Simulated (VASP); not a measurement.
# Li2FeS2 (P-3m1) in VASP: single point with PBEsol+U

Aim: the single point of Li2FeS2 with PBEsol+U.

Everything below comes from runs of VASP 6.6.1. Logs are shortened: lines on timing, memory, paths and dates and some standing lists are left out, and cuts for length are marked.

### Step 1. The cell of the first run

It takes space group P-3m1 (No. 164, trigonal). Conventional cell: a = 3.904 Å, b = 3.904 Å, c = 6.243 Å, α = 90.00°, β = 90.00°, γ = 120.00°. Li (site symmetry 3m) has 4 S at 2.41 to 2.60 Å and 3 Li at 2.86 Å and 3 Fe at 3.18 Å within 3.2 Å. Within 3.5 Å of Fe (site symmetry -3m) lie 6 S at 2.65 Å and 6 Li at 3.18 Å. S (site symmetry 3m) has 4 Li at 2.41 to 2.60 Å and 3 Fe at 2.65 Å within 3.2 Å.

### Step 2. Single point, PBEsol+U, collinear spin, ferromagnetic start

Contents of INCAR:

```
SYSTEM = Li2FeS2
PREC     = Accurate       ! precision mode
ENCUT    = 520            ! plane-wave cutoff, eV
EDIFF    = 1E-6           ! SCF threshold, eV
ISMEAR   = -1             ! smearing method
SIGMA    = 0.1            ! smearing width, eV
LREAL    = .False.        ! projectors in reciprocal space
LASPH    = .True.         ! aspherical terms in the spheres
NELM     = 150            ! most SCF steps
ALGO     = Normal         ! electronic algorithm
ISIF     = 2              ! what is computed and relaxed
LWAVE    = .False.        ! write WAVECAR
LCHARG   = .False.        ! write CHGCAR
ISPIN    = 2              ! spin polarisation
MAGMOM   = 0 0 3.5 0 0    ! initial moments
LORBIT   = 11             ! projections on sites
LMAXMIX  = 4              ! l up to which the mixer works
LDAU     = .True.         ! DFT+U
LDAUTYPE = 2            
LDAUL    = -1 2 -1        ! shell
LDAUU    = 0 2 0          ! U, eV
LDAUJ    = 0 0 0        
LDAUPRINT= 1            
GGA      = PS             ! functional
NBANDS   = 25             ! bands
```

Contents of KPOINTS:

```
Automatic mesh
0
Gamma
  8 8 5
  0 0 0
```

Contents of POSCAR:

```
Li2FeS2
1.0
    3.9044763138      0.0000000000      0.0000000000
   -1.9522381569      3.3813755200      0.0000000000
    0.0000000000      0.0000000000      6.2430421544
Li Fe S
2 1 2
Direct
    0.3333333333      0.6666666667      0.3591620000
    0.6666666667      0.3333333333      0.6408380000
    0.0000000000      0.0000000000      0.0000000000
    0.3333333333      0.6666666667      0.7759270000
    0.6666666667      0.3333333333      0.2240730000
```

Potentials or basis: VASP PAW PBE potentials, release 64 (Li_sv, Fe, S).

Started as:

```
$ cat potpaw_PBE.64/Li_sv/POTCAR potpaw_PBE.64/Fe/POTCAR potpaw_PBE.64/S/POTCAR > POTCAR
$ mpirun -np 1 vasp_std > vasp.out
```

OUTCAR:

```text
SYSTEM = Li2FeS2
   PREC = Accurate
   ENCUT = 520
   EDIFF = 1E-6
   ISMEAR = -1
   LREAL = .False.
   LASPH = .True.
   NELM = 150
   ISIF = 2
   ISPIN = 2
   LORBIT = 11
   GGA = PS

 ion  position               nearest neighbor table
   1  0.333  0.667  0.359-   5 2.41   5 2.41   5 2.41   4 2.60
   2  0.667  0.333  0.641-   4 2.41   4 2.41   4 2.41   5 2.60
   3  0.000  0.000  0.000-   4 2.65   5 2.65   5 2.65   4 2.65   5 2.65   4 2.65
   4  0.333  0.667  0.776-   2 2.41   2 2.41   2 2.41   1 2.60   3 2.65   3 2.65   3 2.65
   5  0.667  0.333  0.224-   1 2.41   1 2.41   1 2.41   2 2.60   3 2.65   3 2.65   3 2.65

  LATTYP: Found a hexagonal cell.
 ALAT       =     3.9044763138
 C/A-ratio  =     1.5989448143

  Lattice vectors:

 A1 = (   3.9044763138,   0.0000000000,   0.0000000000)
 A2 = (  -1.9522381569,   3.3813755200,   0.0000000000)
 A3 = (   0.0000000000,   0.0000000000,   6.2430421544)

Analysis of symmetry for initial positions (statically):
=====================================================================
 Subroutine PRICEL returns:
 Original cell was already a primitive cell.

 Routine SETGRP: Setting up the symmetry group for a
 hexagonal supercell.

 Subroutine GETGRP returns: Found 12 space group operations
 (whereof 12 operations were pure point group operations)
 out of a pool of 24 trial point group operations.

The static configuration has the point symmetry D_3d.

Analysis of symmetry for dynamics (positions and initial velocities):
=====================================================================
 Subroutine PRICEL returns:
 Original cell was already a primitive cell.

 Routine SETGRP: Setting up the symmetry group for a
 hexagonal supercell.

 Subroutine GETGRP returns: Found 12 space group operations
 (whereof 12 operations were pure point group operations)
 out of a pool of 24 trial point group operations.

The dynamic configuration has the point symmetry D_3d.

[... 186 lines left out ...]
  o =  0.4687  v =  0.0000  0.0000  0.0000  0.0000  0.0000 -0.5280 -0.0000 -0.0000  0.8492  0.0000      0.0000  0.0000  0.0000  0.0000  0.0000  0.0000  0.0000  0.0000  0.0000  0.0000
  o =  0.9431  v = -0.0000 -0.6114  0.0000  0.0000  0.7913  0.0000  0.0000  0.0000  0.0000  0.0000      0.0000  0.0000  0.0000  0.0000  0.0000  0.0000  0.0000  0.0000  0.0000  0.0000
  o =  0.9431  v =  0.7913 -0.0000  0.0000 -0.6114  0.0000  0.0000  0.0000  0.0000  0.0000  0.0000      0.0000  0.0000  0.0000  0.0000  0.0000  0.0000  0.0000  0.0000  0.0000  0.0000
  o =  0.9469  v =  0.0000  0.0000  1.0000  0.0000 -0.0000  0.0000  0.0000  0.0000  0.0000  0.0000      0.0000  0.0000  0.0000  0.0000  0.0000  0.0000  0.0000  0.0000  0.0000  0.0000
  o =  0.9707  v = -0.0000  0.7913 -0.0000 -0.0000  0.6114  0.0000  0.0000  0.0000  0.0000  0.0000      0.0000  0.0000  0.0000  0.0000  0.0000  0.0000  0.0000  0.0000  0.0000  0.0000
  o =  0.9707  v = -0.6114 -0.0000  0.0000 -0.7913 -0.0000  0.0000  0.0000  0.0000  0.0000  0.0000      0.0000  0.0000  0.0000  0.0000  0.0000  0.0000  0.0000  0.0000  0.0000  0.0000

 number of electron      25.9999994 magnetization       3.9998924

 Free energy of the ion-electron system (eV)
  ---------------------------------------------------
  ext. energy  EPLUGINS =         0.00000000
  ---------------------------------------------------
  free energy    TOTEN  =       -24.24406561 eV

  energy without entropy =      -24.16185077  energy(sigma->0) =      -24.20295819

 E-fermi :   3.5795     XC(G=0):  -9.4819

 val. band max:        3.5526878834   @ k =   0.1250   0.1250   0.0000
 cond. band min:       3.6579492271   @ k =   0.0000   0.2500   0.4000
 fundamental gap:      0.1052613438
 Fermi energy:         3.5795158341

 spin component 1

 k-point     1 :       0.0000    0.0000    0.0000
  band No.  band energies     occupation
      1     -41.3970      1.00000
      2     -41.3751      1.00000
      3      -9.6212      1.00000
      4      -8.6110      1.00000
      5      -2.0018      1.00000
      6      -1.4993      1.00000
[... 1337 lines left out ...]
     24      13.3061      0.00000
     25      13.8648      0.00000

 [... further k-points ...]

------------------------ aborting loop because EDIFF is reached ----------------------------------------

  FORCE on cell =-STRESS in cart. coord.  units (eV):
  Direction    XX          YY          ZZ          XY          YZ          ZX
  --------------------------------------------------------------------------------------
  -------------------------------------------------------------------------------------
  Total       -3.0574968     -3.0574965     -2.6645084      0.0000000      0.0000000      0.0000000
  in kB      -59.4325181    -59.4325126    -51.7934939      0.0000000      0.0000000      0.0000000
  external PRESSURE =     -56.8861749 kB  Pullay stress =       0.0000000 kB

 VOLUME and BASIS-vectors are now :
 -----------------------------------------------------------------------------
  energy-cutoff  :      520.00
  volume of cell :       82.42
      direct lattice vectors                 reciprocal lattice vectors
     3.904476314  0.000000000  0.000000000     0.256116293  0.147868818  0.000000000
    -1.952238157  3.381375520  0.000000000     0.000000000  0.295737635  0.000000000
     0.000000000  0.000000000  6.243042154     0.000000000  0.000000000  0.160178319

 POSITION                                       TOTAL-FORCE (eV/Angst)
 -----------------------------------------------------------------------------------
     -0.00000      2.25425      2.24226         0.000000      0.000000     -0.048718
      1.95224      1.12713      4.00078         0.000000      0.000000      0.048718
      0.00000      0.00000      0.00000        -0.000000      0.000000      0.000000
     -0.00000      2.25425      4.84414        -0.000000     -0.000000      0.209373
      1.95224      1.12713      1.39890        -0.000000     -0.000000     -0.209373
 -----------------------------------------------------------------------------------
    total drift:                               -0.000000      0.000000      0.000000

  FREE ENERGIE OF THE ION-ELECTRON SYSTEM (eV)
  ---------------------------------------------------
  free  energy   TOTEN  =       -24.2440656084 eV

  energy  without entropy=      -24.1618507730  energy(sigma->0) =      -24.20295819

 total charge

# of ion       s       p       d       tot
------------------------------------------
    1        2.021   0.063   0.000   2.084
    2        2.021   0.063   0.000   2.084
    3        0.280   0.267   5.995   6.542
    4        1.312   2.406   0.000   3.718
    5        1.312   2.406   0.000   3.718
--------------------------------------------------
tot          6.946   5.205   5.995  18.146

 magnetization (x)

# of ion       s       p       d       tot
------------------------------------------
    1        0.002   0.004   0.000   0.006
    2        0.002   0.004   0.000   0.006
    3        0.022   0.020   3.536   3.578
    4        0.012   0.093   0.000   0.105
    5        0.012   0.093   0.000   0.105
--------------------------------------------------
tot          0.050   0.213   3.536   3.799
```

Wall time 2.5 min (1 thread of Intel Xeon Platinum 8488C (Sapphire Rapids), shared host); peak memory 0.3 GiB.

Results:

| Quantity | Value |
| --- | --- |
| Free energy | -24.2441 eV |
| Largest force | 0.209 eV/Å |
| Band gap on the k mesh | zero (filled and empty bands overlap) |
| Net moment | 4.00 μB per cell |
| Site moments | Li +0.01; Fe +3.58; S +0.10 μB |
| Valence electrons inside the program's atomic spheres | Li 2.08; Fe 6.54; S 3.72 |

Forces in eV/Å, atoms in the order of the input:
```
Li   0.000  0.000 -0.049
Li   0.000  0.000  0.049
Fe   0.000  0.000  0.000
S    0.000  0.000  0.209
S    0.000  0.000 -0.209
```

Eigenvalues of the final occupation matrices:
```
    site  spin  trace               eigenvalues
site 3 d     1   4.77  0.94 0.94 0.95 0.97 0.97
site 3 d     2   1.24  0.04 0.13 0.13 0.47 0.47
```

Caveat: the cutoff is under 1.25 times the usual one of these potentials, so pressure, stress and relaxed cells hold a basis-set (Pulay) error; the PAW data sets were made with another functional, which shifts forces and pressure a little; a cell with one magnetic atom can't hold antiferromagnetic order, which such compounds often take.
